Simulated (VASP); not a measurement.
# HfVSi (P4/nmm) in VASP: a series of runs

Runs on HfVSi. Level: PBEsol. Tasks: single point.

Everything below comes from runs of VASP 6.6.1. Logs are shortened: lines on timing, memory, paths and dates and some standing lists are left out, and cuts for length are marked.

### Step 1. The cell of the first run

It takes space group P4/nmm (No. 129, tetragonal). Conventional cell: a = 3.672 Å, b = 3.672 Å, c = 7.186 Å, α = 90.00°, β = 90.00°, γ = 90.00°. Within 3.7 Å of Hf (site symmetry 4mm) lie 5 Si at 2.72 to 2.82 Å and 4 V at 3.17 Å and 8 Hf at 3.28 to 3.67 Å. Within 3.4 Å of V (site symmetry -4m2) lie 4 Si at 2.55 Å and 4 V at 2.60 Å and 4 Hf at 3.17 Å. Within 3.4 Å of Si (site symmetry 4mm) lie 4 V at 2.55 Å and 5 Hf at 2.72 to 2.82 Å.

### Step 2. Single point, PBEsol, collinear spin, ferromagnetic start (16.15 Å³/atom)

Input file INCAR:

```
PREC = Accurate
ENCUT = 520
EDIFF = 1E-6
ISMEAR = -1
SIGMA = 0.05
LREAL = False
LASPH = True
NELM = 150
ALGO = Fast
ISIF = 2
LWAVE = False
LCHARG = False
ISPIN = 2
MAGMOM = 0 0 2 2 0 0
LORBIT = 11
LMAXMIX = 4
GGA = PS
NBANDS = 40
```

Input file KPOINTS:

```
Automatic mesh
0
Gamma
  7 7 4
```

Input file POSCAR:

```
HfVSi
1.0
    3.6716451193      0.0000000000      0.0000000000
    0.0000000000      3.6716451193      0.0000000000
    0.0000000000      0.0000000000      7.1862477545
Hf V Si
2 2 2
Direct
    0.5000000000      0.0000000000      0.6396312300
    0.0000000000      0.5000000000      0.3603687700
    0.5000000000      0.5000000000      0.0000000000
    0.0000000000      0.0000000000      0.0000000000
    0.5000000000      0.0000000000      0.2471592300
    0.0000000000      0.5000000000      0.7528407700
```

Potentials or basis: VASP PAW PBE potentials, release 64 (Hf_pv, V_sv, Si).

The run is started by

```console
$ cat potpaw_PBE.64/Hf_pv/POTCAR potpaw_PBE.64/V_sv/POTCAR potpaw_PBE.64/Si/POTCAR > POTCAR
$ mpirun -np 1 vasp_std > vasp.out
```

OUTCAR:

```text
PREC = Accurate
   ENCUT = 520
   EDIFF = 1E-6
   ISMEAR = -1
   LREAL = False
   LASPH = True
   NELM = 150
   ISIF = 2
   ISPIN = 2
   LORBIT = 11
   GGA = PS

 ion  position               nearest neighbor table
   1  0.500  0.000  0.640-   6 2.72   6 2.72   6 2.72   6 2.72   5 2.82   3 3.17   4 3.17   4 3.17
                             3 3.17   2 3.28   2 3.28   2 3.28   2 3.28
   2  0.000  0.500  0.360-   5 2.72   5 2.72   5 2.72   5 2.72   6 2.82   3 3.17   3 3.17   4 3.17
                             4 3.17   1 3.28   1 3.28   1 3.28   1 3.28
   3  0.500  0.500  0.000-   5 2.55   6 2.55   5 2.55   6 2.55   4 2.60   4 2.60   4 2.60   4 2.60
                             2 3.17   1 3.17   2 3.17   1 3.17
   4  0.000  0.000  0.000-   5 2.55   6 2.55   6 2.55   5 2.55   3 2.60   3 2.60   3 2.60   3 2.60
                             1 3.17   2 3.17   2 3.17   1 3.17
   5  0.500  0.000  0.247-   3 2.55   4 2.55   3 2.55   4 2.55   2 2.72   2 2.72   2 2.72   2 2.72
                             1 2.82
   6  0.000  0.500  0.753-   3 2.55   4 2.55   4 2.55   3 2.55   1 2.72   1 2.72   1 2.72   1 2.72
                             2 2.82

  LATTYP: Found a simple tetragonal cell.
 ALAT       =     3.6716451193
 C/A-ratio  =     1.9572283053

  Lattice vectors:

 A1 = (   3.6716451193,   0.0000000000,   0.0000000000)
 A2 = (   0.0000000000,   3.6716451193,   0.0000000000)
 A3 = (   0.0000000000,   0.0000000000,   7.1862477545)

Analysis of symmetry for initial positions (statically):
=====================================================================
 Subroutine PRICEL returns:
 Original cell was already a primitive cell.

 Routine SETGRP: Setting up the symmetry group for a
 simple tetragonal supercell.

 Subroutine GETGRP returns: Found 16 space group operations
 (whereof  8 operations were pure point group operations)
 out of a pool of 16 trial point group operations.

The static configuration has the point symmetry D_2d.
 The point group associated with its full space group is D_4h.

Analysis of symmetry for dynamics (positions and initial velocities):
=====================================================================
 Subroutine PRICEL returns:
 Original cell was already a primitive cell.

 Routine SETGRP: Setting up the symmetry group for a
 simple tetragonal supercell.

 Subroutine GETGRP returns: Found 16 space group operations
 (whereof  8 operations were pure point group operations)
 out of a pool of 16 trial point group operations.

The dynamic configuration has the point symmetry D_2d.
 The point group associated with its full space group is D_4h.

Analysis of structural, dynamic, and magnetic symmetry:
=====================================================================
 Subroutine PRICEL returns:
 Original cell was already a primitive cell.

 Routine SETGRP: Setting up the symmetry group for a
 simple tetragonal supercell.

 Subroutine GETGRP returns: Found 16 space group operations
 (whereof  8 operations were pure point group operations)
 out of a pool of 16 trial point group operations.

The overall configuration has the point symmetry D_2d.
 The point group associated with its full space group is D_4h.

 Subroutine INISYM returns: Found 16 space group operations
 (whereof  8 operations are pure point group operations),
 and found     1 'primitive' translations

----------------------------------------------------------------------------------------

                                     Primitive cell

  volume of cell :      96.8776

  direct lattice vectors                    reciprocal lattice vectors
     3.671645119  0.000000000  0.000000000     0.272357477  0.000000000  0.000000000
     0.000000000  3.671645119  0.000000000     0.000000000  0.272357477  0.000000000
     0.000000000  0.000000000  7.186247755     0.000000000  0.000000000  0.139154679

  length of vectors
     3.671645119  3.671645119  7.186247755     0.272357477  0.272357477  0.139154679

  position of ions in fractional coordinates (direct lattice)
     0.500000000  0.000000000  0.639631230
     0.000000000  0.500000000  0.360368770
     0.500000000  0.500000000  0.000000000
     0.000000000  0.000000000  0.000000000
     0.500000000  0.000000000  0.247159230
     0.000000000  0.500000000  0.752840770

  ion indices of the primitive-cell ions
   primitive index   ion index
                 1           1
                 2           2
                 3           3
                 4           4
                 5           5
                 6           6

[... 61 lines left out ...]
 SYSTEM =  unknown system
   PREC   = accura    normal or accurate (medium, high low for compatibility)
   ISTART =      0    job   : 0-new  1-cont  2-samecut
   ICHARG =      2    charge: 1-file 2-atom 10-const
   ISPIN  =      2    spin polarized calculation?
   LNONCOLLINEAR =      F non collinear calculations
   LSORBIT =      F    spin-orbit coupling
   LASPH  =      T    aspherical Exc in radial PAW
   ENCUT  =  520.0 eV  38.22 Ry    6.18 a.u.   6.83  6.83 13.36*2*pi/ulx,y,z
   NELM   =    150;   NELMIN=  2; NELMDL= -5     # of ELM steps
   EDIFF  = 0.1E-05   stopping-criterion for ELM
   LREAL  =      F    real-space projection
   EDIFFG = 0.1E-04   stopping-criterion for IOM
   NSW    =      0    number of steps for IOM
   IBRION =     -1    ionic relax: 0-MD 1-quasi-New 2-CG
   NFREE  =      0    steps in history (QN), initial steepest desc. (CG)
   ISIF   =      2    stress and relaxation
   ISYM   =      2    0-nonsym 1-usesym 2-fastsym
   POTIM  = 0.5000    time-step for ionic-motion
   TEBEG  =    0.0;   TEEND  =   0.0 temperature during run
   PSTRESS=    0.0 pullay stress
   NELECT =      54.0000    total number of electrons
   NUPDOWN=      -1.0000    fix difference up-down
   EMIN   =  10.00;   EMAX   =-10.00  energy-range for DOS
   EFERMI =   0.00;   METHOD = LEGACY
   ISMEAR =    -1;   SIGMA  =   0.05  broadening in eV -4-tet -1-fermi 0-gaus
   EFERMI_NEDOS =   21; number of points for ismear=-14 and -15
   IALGO  =     68    algorithm
   IMIX   =      4    mixing-type and parameters
     AMIX     =   0.40;   BMIX     =  1.00
     AMIX_MAG =   1.60;   BMIX_MAG =  1.00
  volume/ion in A,a.u.               =      16.15       108.96
  Fermi-wavevector in a.u.,A,eV,Ry     =   1.347302  2.546031 24.697597  1.815222
  Thomas-Fermi vector in A             =   2.475063
   LORBIT       =     11    0 simple, 1 ext, 2 COOP (PROOUT), +10 PAW based schemes
   GGA     = PS    functional components
   LHFCALC =     F    Hartree Fock is set to
   AEXX    =    0.0000 exact exchange contribution
   IVDW    =     0    specifies the selected vdW correction
   LEPSILON=     F    determine dielectric tensor
   LRPA    =     F    only Hartree local field effects (RPA)
 spin polarized calculation
 RMM-DIIS sequential band-by-band and
  energy-cutoff  :      520.00
  volume of cell :       96.88
 maximum number of plane-waves:      2636
 NGX is ok and might be reduce to    28
   NGX = 13   NGY = 13   NGZ = 27

 number of electron      54.0000015 magnetization      -0.0004226

 number of electron      54.0000015 magnetization       0.0004595

 Free energy of the ion-electron system (eV)
  ---------------------------------------------------
  ext. energy  EPLUGINS =         0.00000000
  ---------------------------------------------------
  free energy    TOTEN  =       -56.38155367 eV

  energy without entropy =      -56.36247082  energy(sigma->0) =      -56.37201224

 E-fermi :   7.5733     XC(G=0): -11.9567

 val. band max:        7.5378101337   @ k =   0.0000   0.0000   0.0000
 cond. band min:       7.5931083390   @ k =   0.4286   0.1429   0.0000
 fundamental gap:      0.0552982053
 Fermi energy:         7.5733379172

 spin component 1

 k-point     1 :       0.0000    0.0000    0.0000
  band No.  band energies     occupation
      1     -56.2130      1.00000
      2     -56.0426      1.00000
      3     -30.3562      1.00000
      4     -30.3562      1.00000
      5     -30.1943      1.00000
      6     -30.0396      1.00000
[... 997 lines left out ...]
     38      11.6174      0.00000
     39      12.4604      0.00000

 [... further k-points ...]

 spin component 2

 k-point     1 :       0.0000    0.0000    0.0000
  band No.  band energies     occupation
      1     -56.2127      1.00000
      2     -56.0423      1.00000
      3     -30.3558      1.00000
      4     -30.3558      1.00000
      5     -30.1941      1.00000
      6     -30.0393      1.00000
[... 997 lines left out ...]
     38      11.6173      0.00000
     39      12.4626      0.00000

 [... further k-points ...]

 [bands above 39 left out]

------------------------ aborting loop because EDIFF is reached ----------------------------------------

  FORCE on cell =-STRESS in cart. coord.  units (eV):
  Direction    XX          YY          ZZ          XY          YZ          ZX
  --------------------------------------------------------------------------------------
  -------------------------------------------------------------------------------------
  Total       -3.8251882     -3.8251882     -3.6073591      0.0000000      0.0000000      0.0000000
  in kB      -63.2615462    -63.2615462    -59.6590564      0.0000000      0.0000000      0.0000000
  external PRESSURE =     -62.0607163 kB  Pullay stress =       0.0000000 kB

 VOLUME and BASIS-vectors are now :
 -----------------------------------------------------------------------------
  energy-cutoff  :      520.00
  volume of cell :       96.88
      direct lattice vectors                 reciprocal lattice vectors
     3.671645119  0.000000000  0.000000000     0.272357477  0.000000000  0.000000000
     0.000000000  3.671645119  0.000000000     0.000000000  0.272357477  0.000000000
     0.000000000  0.000000000  7.186247755     0.000000000  0.000000000  0.139154679

 POSITION                                       TOTAL-FORCE (eV/Angst)
 -----------------------------------------------------------------------------------
      1.83582      0.00000      4.59655         0.000000      0.000000      0.013466
      0.00000      1.83582      2.58970        -0.000000      0.000000     -0.013466
      1.83582      1.83582      0.00000         0.000000      0.000000      0.000000
      0.00000      0.00000      0.00000        -0.000000     -0.000000      0.000000
      1.83582      0.00000      1.77615         0.000000      0.000000     -0.023107
      0.00000      1.83582      5.41010        -0.000000      0.000000      0.023107
 -----------------------------------------------------------------------------------
    total drift:                                0.000000      0.000000      0.000000

  FREE ENERGIE OF THE ION-ELECTRON SYSTEM (eV)
  ---------------------------------------------------
  free  energy   TOTEN  =       -56.3815536690 eV

  energy  without entropy=      -56.3624708209  energy(sigma->0) =      -56.37201224

 total charge

# of ion       s       p       d       tot
------------------------------------------
    1        0.308   6.456   1.604   8.368
    2        0.308   6.456   1.604   8.368
    3        2.290   6.222   3.100  11.612
    4        2.290   6.222   3.100  11.612
    5        0.752   0.990   0.000   1.741
    6        0.752   0.990   0.000   1.741
--------------------------------------------------
tot          6.699  27.334   9.409  43.442

 magnetization (x)

# of ion       s       p       d       tot
------------------------------------------
    1       -0.000  -0.000  -0.000  -0.000
    2       -0.000  -0.000  -0.000  -0.000
    3        0.000   0.000   0.000   0.000
    4        0.000   0.000   0.000   0.000
    5       -0.000  -0.000   0.000  -0.000
    6       -0.000  -0.000   0.000  -0.000
--------------------------------------------------
tot         -0.000  -0.000   0.000   0.000
```

It took 3.7 min on 1 thread of Intel Xeon Platinum 8488C (Sapphire Rapids), shared host; peak memory 0.34 GiB.

Results:

- Free energy: -56.3816 eV
- Pressure: -6.2 GPa
- Largest force: 0.023 eV/Å
- Band gap on the k mesh: zero (filled and empty bands overlap)
- Net moment: 0.00 μB per cell
- Valence electrons inside the program's atomic spheres: Hf 8.37; V 11.61; Si 1.74

Forces on the atoms (eV/Å):
```
Hf   0.000  0.000  0.013
Hf   0.000  0.000 -0.013
V    0.000  0.000  0.000
V    0.000  0.000  0.000
Si   0.000  0.000 -0.023
Si   0.000  0.000  0.023
```

Levels at points of the mesh, in eV from the Fermi level:
Spin up:
| k point | band 23 | band 24 | band 25 | band 26 | band 27 | band 28 | band 29 | band 30 | band 31 | band 32 |
| --- | --- | --- | --- | --- | --- | --- | --- | --- | --- | --- |
| (0.00, 0.00, 0.00) | -1.71 | -1.13 | -0.04 | -0.04 | 0.06 | 1.14 | 1.14 | 1.58 | 1.78 | 2.37 |
| (0.00, 0.00, 0.50) | -1.56 | -1.01 | -0.98 | -0.39 | -0.39 | 1.56 | 1.56 | 1.68 | 1.68 | 1.68 |
Spin down:
```
           k point  band 24  band 25  band 26  band 27  band 28  band 29  band 30  band 31
(0.00, 0.00, 0.00)    -1.13    -0.04    -0.04     0.06     1.14     1.14     1.58     1.78
(0.00, 0.00, 0.50)    -1.01    -0.98    -0.39    -0.39     1.56     1.56     1.68     1.68
```

Caveat: the cell stands under tension; the moments typed at the start vanished in this run; the PAW data sets were made with another functional, which shifts forces and pressure a little; spin-orbit coupling is left out, which moves the levels of the heavy elements.

[end of part 1 of 2]

The gap in the log of VASP goes by the Fermi energy; the results here count the filled bands.